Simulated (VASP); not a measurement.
## Sn3Bi: equation of state with PBE

The system is Sn3Bi.

```
Bi Sn
1.0
    -2.35125    2.35125    5.28309
     2.35125   -2.35125    5.28309
     2.35125    2.35125   -5.28309
Bi Sn
1 3
Direct
  0.00000 0.00000 0.00000
  0.75000 0.25000 0.50000
  0.25000 0.75000 0.50000
  0.50000 0.50000 0.00000
```

The cell comes from a database or a generator and needn't be the stable form of this composition.

- Program: VASP 6.6.1
- Task: equation of state
- Functional: PBE
- Potentials or basis: VASP PAW PBE potentials, release 64 (Bi_d, Sn_d)
- Cutoff: 520 eV
- k mesh: 8 × 8 × 8
- Occupations: fermi-dirac, width 0.05 eV
- Spin: no spin polarisation

```json
{
 "Equilibrium volume": "29.19 Å³/atom",
 "Bulk modulus at fixed shape and positions": "47 GPa",
 "Pressure derivative of the bulk modulus": "4.9"
}
```

Energy against volume, from the lowest point:
| volume (Å³/atom) | energy (meV/atom) |
| --- | --- |
| 27.455 | 17.23 |
| 28.039 | 7.29 |
| 28.623 | 1.71 |
| 29.207 | 0.00 |
| 29.791 | 1.74 |
| 30.375 | 6.54 |
| 30.959 | 14.06 |

All runs of the series together: 51 min on 1 thread of Intel(R) Xeon(R) Platinum 8375C CPU @ 2.90GHz (Ice Lake), on a shared host.

Caveat: the cell was scaled at fixed shape and fractional positions, which overstates the stiffness of a crystal with free parameters, most of all of layers and chains.
